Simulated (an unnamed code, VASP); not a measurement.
# C (amorphous carbon at 2.60 g/cm^3) in two plane-wave programs

Aim: how closely do two programs agree when they are given the same cell, functional and k mesh? Of the first pair: The cell is taken from a series of runs on this material, whose earlier steps may have relaxed, scaled, displaced or heated it; both programs get it as it stands.

Method: plane waves, with VASP 6.6.1 beside it; PBE, in the unnamed code.

### 1. Set-up

The cell holds 96 atoms: 96 C. Its edges and angles: a = 9.030 Å, b = 9.030 Å, c = 9.030 Å, α = 90.0°, β = 90.0°, γ = 90.0°. As first built, before any earlier steps moved the atoms or strained the cell (in the runner's words): 96 atoms (96 C) placed at random at 2.6 g/cm^3, melted at 6000 K for 10 ps at fixed volume with the LCBOP (Los and Fasolino, Phys. Rev. B 68, 024107 (2003)). Quenched from 6000 K to 300 K at 200 K/ps and fixed volume, held 5 ps, then minimised at fixed cell.

### 2. VASP: single point, PBE, pair 1

With cell and atoms fixed, the geometry can't cause a difference; cores, projectors, grids and the points listed under the comparison can.

Lines of VASP's logs that name or quote its potential files are left out.

File INCAR:

```
SYSTEM = C
PREC = Accurate
ENCUT = 600
EDIFF = 1E-06
NELM = 120
ISMEAR = -1
SIGMA = 0.025
LREAL = Auto
ALGO = Normal
GGA = PE
NBANDS = 264
LORBIT = 11
LWAVE = .FALSE.
LCHARG = .FALSE.
ISIF = 2
LASPH = .TRUE.
GGA_COMPAT = .FALSE.
EFERMI = MIDGAP
NCORE = 2
```

File POSCAR:

```
C
1.0
    9.0304000000      0.0000000000      0.0000000000
    0.0000000000      9.0304000000      0.0000000000
    0.0000000000      0.0000000000      9.0304000000
C
96
Direct
    0.9577700000      0.2308700000      0.9117600000
    0.3626000000      0.3480000000      0.8983900000
    0.5624600000      0.3462800000      0.6548400000
    0.0023500000      0.5222000000      0.8685700000
    0.2788200000      0.2261900000      0.5096700000
    0.9684500000      0.4968800000      0.4570300000
    0.0119700000      0.7589000000      0.0281200000
    0.2838700000      0.7337000000      0.0094000000
    0.2957800000      0.5922900000      0.6595300000
    0.2455500000      0.9807000000      0.7994900000
    0.0853200000      0.1082600000      0.1422700000
    0.1384400000      0.5769700000      0.2549900000
    0.7675700000      0.8555000000      0.9994700000
    0.2153100000      0.1380300000      0.8077700000
    0.2714600000      0.9470000000      0.4901200000
    0.1696000000      0.4343200000      0.2132900000
    0.7863100000      0.4517300000      0.6654000000
    0.7315100000      0.3103600000      0.6551400000
    0.3478200000      0.4787700000      0.9857900000
    0.1960700000      0.3151100000      0.6138300000
    0.6012100000      0.4027400000      0.1257100000
    0.1526200000      0.8013100000      0.9629400000
    0.8230200000      0.1812200000      0.6713400000
    0.0387600000      0.6109600000      0.3714500000
    0.9518200000      0.3936500000      0.9313100000
    0.0589400000      0.0946900000      0.4196900000
    0.9962400000      0.8700700000      0.7514100000
    0.5943800000      0.8083600000      0.6876600000
    0.6468800000      0.6736800000      0.6234200000
    0.1082600000      0.2126900000      0.7062700000
[... 60 atom lines left out ...]
    0.3591600000      0.6205100000      0.4044300000
    0.3630500000      0.0145700000      0.1039700000
    0.5176700000      0.0412100000      0.5579800000
    0.6195000000      0.8972500000      0.0856200000
    0.9020100000      0.8653800000      0.0979900000
    0.1995300000      0.8192000000      0.5402700000
```

File KPOINTS:

```
Automatic mesh
0
Gamma
1 1 1
0 0 0
```

Potentials, in the order of the species: C (PBE family, release 64).

Launch:

```
> mpirun -np 8 vasp_gam
```

Numbers of over 12 decimals in the logs are rounded to 6 here.

The program printed:

```text
[banner, memory and clock lines left out]
running    8 mpi-ranks, on    1 nodes
[...]
LDA part: xc-table for (Slater+PW92), standard interpolation
 POSCAR, INCAR and KPOINTS ok, starting setup
[...]
entering main loop
       N       E                     dE             d eps       ncg     rms          rms(c)
DAV:   1     0.281473066996E+04    0.28147E+04   -0.24742E+05   536   0.165E+03
DAV:   2    -0.579194665183E+03   -0.33939E+04   -0.31754E+04   672   0.354E+02
DAV:   3    -0.842730503832E+03   -0.26354E+03   -0.25534E+03   640   0.947E+01
DAV:   4    -0.849578958284E+03   -0.68485E+01   -0.67817E+01   624   0.163E+01
[...]
DAV:  17    -0.801185134866E+03   -0.73216E-05   -0.10038E-05   600   0.717E-03    0.679E-03
DAV:  18    -0.801185137031E+03   -0.21653E-05   -0.39917E-06   552   0.415E-03    0.224E-03
DAV:  19    -0.801185137059E+03   -0.28042E-07   -0.42178E-07   344   0.152E-03
   1 F= -.80118514E+03 E0= -.80118137E+03  d E =-.752733E-02
```

OUTCAR, selected parts (step 2):

```text
  FREE ENERGIE OF THE ION-ELECTRON SYSTEM (eV)
  ---------------------------------------------------
  free  energy   TOTEN  =      -801.1851370595 eV

  energy  without entropy=     -801.1776097288  energy(sigma->0) =     -801.18137339
```

The run ends at a pressure of 8.17 GPa, with forces up to 0.063 eV/Å.

### 3. The unnamed code: single point, PBE, pair 1

The unnamed code runs on its default PAW (the set named soft_2) files.

The same cell, functional, mesh and smearing now go to the unnamed code, which takes its cutoff from its data sets.

File input.yaml:

```yaml
crystal:
  lattice:
    - [9.0304, 0.0, 0.0]
    - [0.0, 9.0304, 0.0]
    - [0.0, 0.0, 9.0304]
  atoms:
    - { symbol: C, position: [0.95777, 0.23087, 0.91176] }
    - { symbol: C, position: [0.3626, 0.348, 0.89839] }
    - { symbol: C, position: [0.56246, 0.34628, 0.65484] }
    - { symbol: C, position: [0.00235, 0.5222, 0.86857] }
    - { symbol: C, position: [0.27882, 0.22619, 0.50967] }
    - { symbol: C, position: [0.96845, 0.49688, 0.45703] }
    - { symbol: C, position: [0.01197, 0.7589, 0.02812] }
    - { symbol: C, position: [0.28387, 0.7337, 0.0094] }
    - { symbol: C, position: [0.29578, 0.59229, 0.65953] }
    - { symbol: C, position: [0.24555, 0.9807, 0.79949] }
    - { symbol: C, position: [0.08532, 0.10826, 0.14227] }
    - { symbol: C, position: [0.13844, 0.57697, 0.25499] }
    - { symbol: C, position: [0.76757, 0.8555, 0.99947] }
    - { symbol: C, position: [0.21531, 0.13803, 0.80777] }
    - { symbol: C, position: [0.27146, 0.947, 0.49012] }
    - { symbol: C, position: [0.1696, 0.43432, 0.21329] }
    - { symbol: C, position: [0.78631, 0.45173, 0.6654] }
    - { symbol: C, position: [0.73151, 0.31036, 0.65514] }
    - { symbol: C, position: [0.34782, 0.47877, 0.98579] }
    - { symbol: C, position: [0.19607, 0.31511, 0.61383] }
    - { symbol: C, position: [0.60121, 0.40274, 0.12571] }
    - { symbol: C, position: [0.15262, 0.80131, 0.96294] }
    - { symbol: C, position: [0.82302, 0.18122, 0.67134] }
    - { symbol: C, position: [0.03876, 0.61096, 0.37145] }
    - { symbol: C, position: [0.95182, 0.39365, 0.93131] }
    - { symbol: C, position: [0.05894, 0.09469, 0.41969] }
    - { symbol: C, position: [0.99624, 0.87007, 0.75141] }
    - { symbol: C, position: [0.59438, 0.80836, 0.68766] }
    - { symbol: C, position: [0.64688, 0.67368, 0.62342] }
    - { symbol: C, position: [0.10826, 0.21269, 0.70627] }
[... 60 atom lines left out ...]
    - { symbol: C, position: [0.35916, 0.62051, 0.40443] }
    - { symbol: C, position: [0.36305, 0.01457, 0.10397] }
    - { symbol: C, position: [0.51767, 0.04121, 0.55798] }
    - { symbol: C, position: [0.6195, 0.89725, 0.08562] }
    - { symbol: C, position: [0.90201, 0.86538, 0.09799] }
    - { symbol: C, position: [0.19953, 0.8192, 0.54027] }
kpoints:
  mp_grid: { grid: [1, 1, 1] }
hamiltonian:
  xc: pbe
scf:
  occupations: { method: fermi_dirac, width: 0.025 }
output:
  forces: true
  stress: true
  populations: true
  dos:
    method: { smearing: { sigma: 0.08 } }
    de: 0.05
    projected: { site_lists: { C: [C] } }
  eigenvalues: true
  write_density: true
  write_potential: true
  volumetric_format: npy
```

Launch:

```
> dft run input.yaml --threads 4 --pin off --max-ram 8192MiB --backend cpu --events-out ev --progress --plain --runs-dir out
```

The program printed:

```text
Engine: dft, x86_64-unknown-linux-gnu
Pseudopotentials: kind: paw
Pseudopotential: C, paw, valence charge 4, recommended cutoff 420 eV (normal), C.paw
Functional definition: PBE
  parameter kappa = 0.804
  parameter beta = 0.066725
  exchange = pbe_x(kappa = kappa, mu = beta*pi^2/3)
  correlation = pbe_c(beta = beta)
Crystal: 96 atoms, lattice volume = 736.412 Å³
Basis set: ecut = 420 eV, 14363 PW (Γ), exchange–correlation on 128×128×128 points (8 copies of the dense FFT grid, shifted against one another)
Bands: 288, of which v1, the nominal top of the filled ones, is band 192 counted from 1 (191 counted from 0)
Symmetry: 1 space group operations
Space group: P1 (ITA 1), of the structure as read, at distance tolerance 9.0e-5 Å
k-points: 1
Non-local potential: C, projectors of the file, l = 0: 2, l = 1: 2, l = 2: 1
PAW form: soft (Blöchl's): semilocal exchange-correlation on the pseudo side does not see the compensation charge
PAW one-centre angular grid: C, 110 points (default); XC on 64 Gauss nodes
Initial density: superposition of atomic densities (neutral atoms: chi_scale 0, normalization atom), corrected by the library's trained network
Initial wavefunctions: pseudopotential atomic-orbital guess
Functional: x = pbe(κ = 0.804, μ = 0.219515), c = pbe(β = 0.066725)
SCF iter   1: F=—  HF=-24006.296015 eV  |F-HF|=—  |Δ(HF+E_count)|=         —  Δρ=1.65e-2  dr2=3.22e0  ethr=1.77e-3  ⟨swp⟩=6.0  Hψ=1273  notcnv=0  defer=51
preconditioner: auto → Resta (q_TF=auto, 2.448 Å⁻¹)  ε∞=4.3  [insulator: Δε(μ)=0.390 eV  Ē_g=14.718 eV  σ=0.025 eV  W_gap=1.00  n_scr=178 (ndim 8)  ℏωp=26.8 eV  f_vac=0.007  D(μ)=0.07/eV (n_scr^D=0)  ε∞_Penn≈4.3]
SCF iter   2: F=—  HF=-24005.867632 eV  |F-HF|=—  |Δ(HF+E_count)|=   4.28e-1  Δρ=7.84e-3  dr2=7.59e-1  ethr=8.39e-4  ⟨swp⟩=1.0  Hψ=332  notcnv=0  defer=66
SCF iter   3: F=—  HF=-24005.730467 eV  |F-HF|=—  |Δ(HF+E_count)|=   1.37e-1  Δρ=1.49e-3  dr2=1.79e-2  ethr=1.98e-4  ⟨swp⟩=2.0  Hψ=297  notcnv=0  defer=87
SCF iter   4: F=—  HF=-24005.729961 eV  |F-HF|=—  |Δ(HF+E_count)|=   5.05e-4  Δρ=3.28e-4  dr2=9.66e-4  ethr=4.66e-6  ⟨swp⟩=2.0  Hψ=345  notcnv=0  defer=87
SCF iter   5: F=—  HF=-24005.730277 eV  |F-HF|=—  |Δ(HF+E_count)|=   3.16e-4  Δρ=8.98e-5  dr2=8.66e-5  ethr=2.52e-7  ⟨swp⟩=2.0  Hψ=393  notcnv=0  defer=87
SCF iter   6: F=—  HF=-24005.731708 eV  |F-HF|=—  |Δ(HF+E_count)|=   1.43e-3  Δρ=2.67e-5  dr2=7.76e-6  ethr=2.25e-8  ⟨swp⟩=3.0  Hψ=532  notcnv=0  defer=87
SCF iter   7: F=—  HF=-24005.731714 eV  |F-HF|=—  |Δ(HF+E_count)|=   6.21e-6  Δρ=8.41e-6  dr2=7.79e-7  ethr=2.02e-9  ⟨swp⟩=2.0  Hψ=334  notcnv=0  defer=87
SCF iter   8: F=-24005.731715 eV  HF=-24005.731715 eV  |F-HF|=2.52e-8  |Δ(HF+E_count)|=   5.32e-7  Δρ=2.14e-6  dr2=4.60e-8  ethr=2.60e-11  ⟨swp⟩=23.0  Hψ=2692  notcnv=0
SCF 1 converged in 8 iterations: F = -24005.731715 eV  dr2 = 4.60e-8
  greatest PAW one-centre occupation: 0.699 electrons in one spin orbital (limit 2), on the C atom at site 61 (counted from 0), in its partial waves of l = 0
SCF converged after 8 iterations
Free energy (F): -24005.731715 eV
Harris-Foulkes:  -24005.731715 eV  (|F-HF|=2.52e-8)
Internal energy: -24005.724228 eV  (E = F + TS)
E sigma→0 (E₀):  -24005.727971 eV
Entropy (-TS):   -0.007486 eV (-0.078 meV/atom)
Fermi energy:    8.797845 eV
--- Per-component energies (eV) ---
  E_band       = -67.914483
  E_kinetic    = 8724.351292
  E_local      = -11698.605072  (includes V_loc(G=0)·N_el)
  E_nonlocal   = 2619.339187
  E_hartree    = 3316.202477
  E_xc         = -4606.287862
  E_vxc        = -5706.552902  (∫ρ·V_xc dr)
  E_paw        = -9525.746588  (= ΣΔE_a)
  E_vpaw       = -638.847990  (= ΣTr[D̂ρ^β])
  E_aug_tail   = 0.000729  (compensation charges beyond the density's cutoff)
  E_ewald      = -12834.978391
  E_smearing   = -0.007486  (= −TS)
  E_closure    = -0.000000  (closes the sum)
  Σ components = -24005.731715   (vs F -24005.731715, Δ=0.00e0)
--- Forces (eV/Å), atoms counted from 1 ---
  atom   1  C     -0.02208381     0.02530641     0.00279045
  atom   2  C     -0.01552895    -0.00538467    -0.00309657
  atom   3  C     -0.00310723     0.00779589    -0.01205820
  atom   4  C     -0.01227452     0.00750231     0.00624052
  atom   5  C      0.00549791    -0.00009251    -0.00219466
  atom   6  C      0.00021997    -0.03282785     0.01065092
  atom   7  C     -0.01838673    -0.00790639    -0.00676687
  atom   8  C     -0.00533557     0.00937680    -0.01212884
  atom   9  C     -0.00070766     0.00064219     0.00809732
  atom  10  C      0.00216291    -0.00131413    -0.00932540
  atom  11  C      0.01168285    -0.00663447     0.00710929
  atom  12  C      0.01495143    -0.00533983    -0.00136525
  atom  13  C     -0.01173890    -0.01602969     0.02498567
  atom  14  C      0.01223121    -0.00917013    -0.00488254
  atom  15  C      0.00230597    -0.00547461     0.01167274
[...]
atom  31  C     -0.00038945    -0.00230941     0.01407584
  atom  32  C     -0.00299525    -0.00733009     0.00962626
  atom  33  C     -0.00775424     0.00685976    -0.00157645
  atom  34  C      0.00345008     0.01245100     0.00469470
  atom  35  C      0.00191175    -0.00476587    -0.02317451
  atom  36  C     -0.02795337     0.01372374    -0.00417860
  atom  37  C      0.01208579    -0.00624065    -0.01984732
  atom  38  C      0.01394750     0.01580143     0.00963667
  atom  39  C     -0.01125571    -0.00183132    -0.01484480
[...]
atom  89  C     -0.00582698    -0.00267273     0.00107914
  atom  90  C      0.01245401    -0.00845532    -0.03162766
  atom  91  C     -0.00547589     0.01242805     0.00173665
  atom  92  C      0.02066433    -0.00381588     0.00109831
  atom  93  C     -0.00938607     0.01055507     0.00417920
  atom  94  C      0.01170100    -0.00608173    -0.00984488
  atom  95  C      0.02075397     0.01932912     0.00411098
  atom  96  C      0.00937432     0.00799464     0.00069003
  max |Σ_I F_I| component: 1.03e-4 eV/Å
--- Stress (GPa, compression-positive) ---
        5.227455       2.923319       7.376686
        2.923318      13.451487      -3.151381
        7.376686      -3.151381       5.747588
  P = ⅓ Tr σ = 8.1422 GPa (81.422 kbar)
--- Band table (eV) ---
  k-point 0: bands = [... 188 lower, 8.2180, 8.4187, 8.5659, 8.6917, 8.9038, 9.1642, 9.2436, 9.3323, ... 92 higher]
--- Löwdin populations: 96 sites ---
  site symbol       q [e]
     0      C      3.9332
     1      C      3.9612
     2      C      3.9505
     3      C      4.0707
     4      C      3.9806
     5      C      3.9184
     6      C      3.9790
     7      C      3.9708
     8      C      3.9447
     9      C      3.9380
    10      C      3.9557
    11      C      4.0178
    12      C      3.9478
    13      C      3.9519
    14      C      3.9570
    15      C      3.9771
    16      C      3.9865
    17      C      3.9954
    18      C      3.9425
    19      C      3.9808
    20      C      3.9566
    21      C      3.9638
    22      C      3.9954
    23      C      4.0041
[...]
88      C      3.9716
    89      C      3.9787
    90      C      3.9680
    91      C      3.9694
    92      C      3.9748
    93      C      4.0017
    94      C      3.9458
    95      C      3.9658
  spilling = 0.007769 (of n_electrons = 384.000000)
```

It took 6.8 s on 4 threads of Intel Xeon Platinum 8259CL at 2.50GHz (Skylake/Cascade Lake), shared host; peak memory 0.97 GiB.

### 4. Comparison

Known differences besides the potentials themselves: the cutoff is 420 eV in the unnamed code and 600 eV in VASP (PREC = Accurate, projectors in real space). Total energies have different zeros and are not compared.

Both answers:

```
              quantity  unnamed  VASP  difference
        pressure (GPa)    8.14   8.17       -0.02
gap on the k mesh (eV)   0.212  0.212       0.000
```

The largest component of a force difference here is 44 meV/Å. A gap on the mesh is an upper bound, since the band edges may lie between its points.

### 5. The unnamed code: relaxation, PBE

The two programs are compared at the cell with which this relaxation starts, whose forces are those of its first step.

The structure compared here is the start of the unnamed-code relaxation; VASP solves that cell, so the two are compared at the walk's first step.

File input.yaml:

```yaml
crystal:
  lattice:
    - [9.0304, 0.0, 0.0]
    - [0.0, 9.0304, 0.0]
    - [0.0, 0.0, 9.0304]
  atoms:
    - { symbol: C, position: [0.95479, 0.21379, 0.91269] }
    - { symbol: C, position: [0.36608, 0.33393, 0.88456] }
    - { symbol: C, position: [0.56266, 0.34236, 0.65545] }
    - { symbol: C, position: [0.98193, 0.5038, 0.88118] }
    - { symbol: C, position: [0.27456, 0.24062, 0.50434] }
    - { symbol: C, position: [0.96128, 0.49161, 0.45395] }
    - { symbol: C, position: [0.01092, 0.75099, 0.0338] }
    - { symbol: C, position: [0.27171, 0.71852, 0.02932] }
    - { symbol: C, position: [0.28116, 0.59958, 0.68206] }
    - { symbol: C, position: [0.24747, 0.97255, 0.79704] }
    - { symbol: C, position: [0.12667, 0.12986, 0.11072] }
    - { symbol: C, position: [0.15372, 0.58087, 0.29054] }
    - { symbol: C, position: [0.75066, 0.83627, 0.95017] }
    - { symbol: C, position: [0.21611, 0.12543, 0.79793] }
    - { symbol: C, position: [0.28322, 0.95702, 0.48869] }
    - { symbol: C, position: [0.17056, 0.44517, 0.21359] }
    - { symbol: C, position: [0.7918, 0.45402, 0.66338] }
    - { symbol: C, position: [0.72405, 0.31473, 0.65527] }
    - { symbol: C, position: [0.32754, 0.45872, 0.97413] }
    - { symbol: C, position: [0.19426, 0.31626, 0.62143] }
    - { symbol: C, position: [0.57768, 0.47149, 0.14263] }
    - { symbol: C, position: [0.14566, 0.78997, 0.97185] }
    - { symbol: C, position: [0.82245, 0.18613, 0.67508] }
    - { symbol: C, position: [0.03383, 0.61597, 0.38815] }
    - { symbol: C, position: [0.91852, 0.36743, 0.93752] }
    - { symbol: C, position: [0.09028, 0.10089, 0.3763] }
    - { symbol: C, position: [0.99936, 0.87414, 0.75735] }
    - { symbol: C, position: [0.61475, 0.8055, 0.69295] }
    - { symbol: C, position: [0.6567, 0.6715, 0.6263] }
    - { symbol: C, position: [0.11528, 0.20606, 0.70899] }
[... 60 atom lines left out ...]
    - { symbol: C, position: [0.35446, 0.64099, 0.43714] }
    - { symbol: C, position: [0.37677, 0.00185, 0.08421] }
    - { symbol: C, position: [0.52439, 0.03349, 0.54894] }
    - { symbol: C, position: [0.63049, 0.88183, 0.05799] }
    - { symbol: C, position: [0.93338, 0.84748, 0.13169] }
    - { symbol: C, position: [0.2051, 0.83751, 0.56026] }
kpoints:
  mp_grid: { grid: [1, 1, 1] }
hamiltonian:
  xc: pbe
scf:
  occupations: { method: fermi_dirac, width: 0.025 }
output:
  forces: true
relax:
  f_tol: 0.04
  max_steps: 250
```

The program printed:

```text
[...]
Crystal: 96 atoms, lattice volume = 736.412 Å³
Basis set: ecut = 420 eV, 14363 PW (Γ), exchange–correlation on 128×128×128 points (8 copies of the dense FFT grid, shifted against one another)
Bands: 288, of which v1, the nominal top of the filled ones, is band 192 counted from 1 (191 counted from 0)
Symmetry: 1 space group operations
[...]
k-points: 1
[...]
SCF iter   1: F=—  HF=-23995.295085 eV  |F-HF|=—  |Δ(HF+E_count)|=         —  Δρ=1.54e-2  dr2=2.00e0  ethr=1.77e-3  ⟨swp⟩=6.0  Hψ=1269  notcnv=0  defer=47
[...]
- { symbol: C, position: [0.362596, 0.348001, 0.898390] }
    - { symbol: C, position: [0.562456, 0.346280, 0.654842] }
    - { symbol: C, position: [1.002350, 0.522196, 0.868570] }
    - { symbol: C, position: [0.278819, 0.226192, 0.509667] }
    - { symbol: C, position: [0.968447, 0.496881, 0.457026] }
    - { symbol: C, position: [0.011969, 0.758899, 0.028115] }
    - { symbol: C, position: [0.283871, 0.733701, 0.0093958] }
[...]
- { symbol: C, position: [0.517670, 0.041214, 0.557979] }
    - { symbol: C, position: [0.619500, 0.897248, 0.085616] }
    - { symbol: C, position: [0.902013, 0.865384, 0.097993] }
    - { symbol: C, position: [0.199531, 0.819200, 0.540268] }
```

It took 2 min on 4 threads of Intel Xeon Platinum 8259CL at 2.50GHz (Skylake/Cascade Lake), shared host; peak memory 0.97 GiB.

(Continued in part 2 of 2.)

[Lines on the potential files, build, host, timing and source positions are cut from VASP's logs without a mark.]

[Logs are printed without paths, hosts, clocks, repeated set-up lines and the standing remarks that a program may print on its own settings, such as how far it seeks lower states.]

[Hosts, paths, dates, database ids (printed as entryN), source tags and the programs' standing remarks are cut or masked in the printed files.]

[VASP runs that did not converge can be left out without a line of their own.]
